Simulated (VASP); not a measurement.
# BiBrO (P4/nmm) in VASP: settings compared, part 2 of 2

VASP 6.6.1.

## Step 3: Single point, r2SCAN

The input, POSCAR:

```
BiBrO
1.0
    3.9160000000      0.0000000000      0.0000000000
    0.0000000000      3.9160000000      0.0000000000
    0.0000000000      0.0000000000      8.0770000000
Bi Br O
2 2 2
Direct
    0.0000000000      0.5000000000      0.1545938057
    0.5000000000      0.0000000000      0.8454061943
    0.0000000000      0.5000000000      0.6567173537
    0.5000000000      0.0000000000      0.3432826463
    0.0000000000      0.0000000000      0.0000000000
    0.5000000000      0.5000000000      0.0000000000
```

The input, INCAR.step1:

```
SYSTEM = BiBrO
  PREC = Accurate
  ENCUT = 520
  ISMEAR = 0
  SIGMA = 0.02
  LREAL = .False.
  LASPH = .True.
  NELM = 80
  NBANDS = 37
  GGA = PE
  ALGO = Normal
  EDIFF = 1E-4
  LWAVE = .True.
  LCHARG = .False.
```

The input, INCAR.step2:

```
SYSTEM = BiBrO
  PREC = Accurate
  ENCUT = 520
  EDIFF = 1E-7
  ISMEAR = 0
  SIGMA = 0.02
  LREAL = .False.
  LASPH = .True.
  NELM = 80
  ALGO = Normal
  ISIF = 2
  LWAVE = .False.
  LCHARG = .False.
  METAGGA = R2SCAN
  LMIXTAU = .True.
  NBANDS = 37
  ISTART = 1
```

The input, KPOINTS:

```
regular mesh
0
Gamma
  6 6 4
  0 0 0
```

Potentials or basis: VASP PAW PBE potentials, release 64 (Bi_d, Br, O).

Launch:

```
$ cat potpaw_PBE.64/Bi_d/POTCAR potpaw_PBE.64/Br/POTCAR potpaw_PBE.64/O/POTCAR > POTCAR
$ cp INCAR.step1 INCAR
$ mpirun -np 1 vasp_std > vasp.out
$ cp INCAR.step2 INCAR
$ mpirun -np 1 vasp_std > vasp.out
```

OUTCAR:

```text
SYSTEM = BiBrO
   PREC = Accurate
   ENCUT = 520
   EDIFF = 1E-7
   ISMEAR = 0
   LREAL = .False.
   LASPH = .True.
   NELM = 80
   ISIF = 2
   METAGGA = R2SCAN
   ISTART = 1

 ion  position               nearest neighbor table
   1  0.000  0.500  0.155-   5 2.32   6 2.32   5 2.32   6 2.32   4 3.16   4 3.16   4 3.16   4 3.16
                             2 3.73   2 3.73   2 3.73   2 3.73
   2  0.500  0.000  0.845-   5 2.32   6 2.32   6 2.32   5 2.32   3 3.16   3 3.16   3 3.16   3 3.16
                             1 3.73   1 3.73   1 3.73   1 3.73
   3  0.000  0.500  0.657-   2 3.16   2 3.16   2 3.16   2 3.16
   4  0.500  0.000  0.343-   1 3.16   1 3.16   1 3.16   1 3.16
   5  0.000  0.000  0.000-   1 2.32   2 2.32   1 2.32   2 2.32
   6  0.500  0.500  0.000-   1 2.32   2 2.32   2 2.32   1 2.32

  LATTYP: Found a simple tetragonal cell.
 ALAT       =     3.9160000000
 C/A-ratio  =     2.0625638407

  Lattice vectors:

 A1 = (   3.9160000000,   0.0000000000,   0.0000000000)
 A2 = (   0.0000000000,   3.9160000000,   0.0000000000)
 A3 = (   0.0000000000,   0.0000000000,   8.0770000000)

Analysis of symmetry for initial positions (statically):
=====================================================================
 Subroutine PRICEL returns:
 Original cell was already a primitive cell.

 Routine SETGRP: Setting up the symmetry group for a
 simple tetragonal supercell.

 Subroutine GETGRP returns: Found 16 space group operations
 (whereof  8 operations were pure point group operations)
 out of a pool of 16 trial point group operations.

The static configuration has the point symmetry D_2d.
 The point group associated with its full space group is D_4h.

Analysis of symmetry for dynamics (positions and initial velocities):
=====================================================================
 Subroutine PRICEL returns:
 Original cell was already a primitive cell.

 Routine SETGRP: Setting up the symmetry group for a
 simple tetragonal supercell.

[... 136 lines left out ...]
  Thomas-Fermi vector in A             =   2.390195
   LORBIT       =      0    0 simple, 1 ext, 2 COOP (PROOUT), +10 PAW based schemes
   METAGGA = R2SCAN    functional components
   LHFCALC =     F    Hartree Fock is set to
   AEXX    =    0.0000 exact exchange contribution
   IVDW    =     0    specifies the selected vdW correction
   LEPSILON=     F    determine dielectric tensor
   LRPA    =     F    only Hartree local field effects (RPA)
 non-spin polarized calculation
 Gauss-broadening in eV      SIGMA  =   0.02
  energy-cutoff  :      520.00
  volume of cell :      123.86
 maximum number of plane-waves:      3356
 NGX is ok and might be reduce to    30
   NGX = 15   NGY = 15   NGZ = 31

 number of electron      55.9999981 magnetization

 Free energy of the ion-electron system (eV)
  ---------------------------------------------------
  ext. energy  EPLUGINS =         0.00000000
  ---------------------------------------------------
  free energy    TOTEN  =      -162.91857429 eV

  energy without entropy =     -162.91857429  energy(sigma->0) =     -162.91857429

 E-fermi :   4.1184     XC(G=0): -10.5920

 val. band max:        3.9261156510   @ k =   0.3333   0.0000   0.5000
 cond. band min:       6.5227751825   @ k =   0.0000   0.0000   0.5000
 fundamental gap:      2.5966595315
 Fermi energy:         4.1184257591

 k-point     1 :       0.0000    0.0000    0.0000
  band No.  band energies     occupation
      1     -18.9710      2.00000
      2     -18.7326      2.00000
      3     -18.7326      2.00000
      4     -18.7225      2.00000
      5     -18.7202      2.00000
      6     -18.6889      2.00000
[... 949 lines left out ...]
     36      14.1051      0.00000
     37      14.1872      0.00000

 [... further k-points ...]

------------------------ aborting loop because EDIFF is reached ----------------------------------------

  FORCE on cell =-STRESS in cart. coord.  units (eV):
  Direction    XX          YY          ZZ          XY          YZ          ZX
  --------------------------------------------------------------------------------------
  -------------------------------------------------------------------------------------
  Total        1.5025602      1.5025602      1.4313681      0.0000000      0.0000000      0.0000000
  in kB       19.4360061     19.4360061     18.5151179      0.0000000      0.0000000      0.0000000
  external PRESSURE =      19.1290434 kB  Pullay stress =       0.0000000 kB

 VOLUME and BASIS-vectors are now :
 -----------------------------------------------------------------------------
  energy-cutoff  :      520.00
  volume of cell :      123.86
      direct lattice vectors                 reciprocal lattice vectors
     3.916000000  0.000000000  0.000000000     0.255362615  0.000000000  0.000000000
     0.000000000  3.916000000  0.000000000     0.000000000  0.255362615  0.000000000
     0.000000000  0.000000000  8.077000000     0.000000000  0.000000000  0.123808345

 POSITION                                       TOTAL-FORCE (eV/Angst)
 -----------------------------------------------------------------------------------
      0.00000      1.95800      1.24865        -0.000000     -0.000000     -0.008706
      1.95800      0.00000      6.82835         0.000000      0.000000      0.008706
      0.00000      1.95800      5.30431        -0.000000     -0.000000     -0.072726
      1.95800      0.00000      2.77269        -0.000000      0.000000      0.072726
      0.00000      0.00000      0.00000        -0.000000     -0.000000     -0.000000
      1.95800      1.95800      0.00000        -0.000000      0.000000     -0.000000
 -----------------------------------------------------------------------------------
    total drift:                                0.000000      0.000000      0.000000

  FREE ENERGIE OF THE ION-ELECTRON SYSTEM (eV)
  ---------------------------------------------------
  free  energy   TOTEN  =      -162.9185742943 eV

  energy  without entropy=     -162.9185742943  energy(sigma->0) =     -162.91857429
```

Run time: 9.9 min. Hardware: 1 thread of Intel Xeon Platinum 8259CL at 2.50GHz (Skylake/Cascade Lake), shared host; peak memory 0.31 GiB.

What came out:

```yaml
Free_energy: -162.9186 eV
Pressure: 1.9 GPa
Largest_force: 0.073 eV/Å
Band_gap_on_the_k_mesh: 2.60 eV (least direct gap 2.77 eV)
```

Forces in eV/Å, atoms in the order of the input:
```
Bi   0.000  0.000 -0.009
Bi   0.000  0.000  0.009
Br   0.000  0.000 -0.073
Br   0.000  0.000  0.073
O    0.000  0.000  0.000
O    0.000  0.000  0.000
```

Stress tensor (GPa, compression positive):
```
1.94 0.00 0.00
0.00 1.94 0.00
0.00 0.00 1.85
```

Levels at points of the mesh, in eV from the valence-band top:
| k point | band 24 | band 25 | band 26 | band 27 | band 28 | band 29 | band 30 | band 31 | band 32 | band 33 |
| --- | --- | --- | --- | --- | --- | --- | --- | --- | --- | --- |
| (0.00, 0.00, 0.00) | -1.10 | -1.09 | -0.88 | -0.88 | -0.66 | 2.86 | 3.71 | 5.52 | 5.52 | 7.22 |
| (0.50, 0.00, 0.00) | -1.05 | -0.63 | -0.63 | -0.09 | -0.09 | 4.89 | 4.89 | 5.36 | 5.36 | 5.94 |
| (0.50, 0.50, 0.00) | -1.20 | -1.03 | -1.03 | -0.82 | -0.82 | 3.93 | 3.93 | 5.66 | 5.66 | 6.96 |
| (0.00, 0.00, 0.50) | -1.31 | -0.91 | -0.58 | -0.58 | -0.17 | 2.60 | 3.07 | 5.35 | 5.35 | 7.30 |
| (0.50, 0.00, 0.50) | -0.89 | -0.64 | -0.64 | -0.06 | -0.06 | 4.72 | 4.72 | 5.40 | 5.40 | 5.80 |
| (0.50, 0.50, 0.50) | -1.92 | -1.16 | -1.16 | -1.03 | -1.03 | 4.58 | 4.58 | 5.86 | 5.86 | 6.33 |

Caveat: the PAW data sets were made with another functional, which shifts forces and pressure a little; spin-orbit coupling is left out, which moves the levels of the heavy elements. A k mesh can miss the band edges.
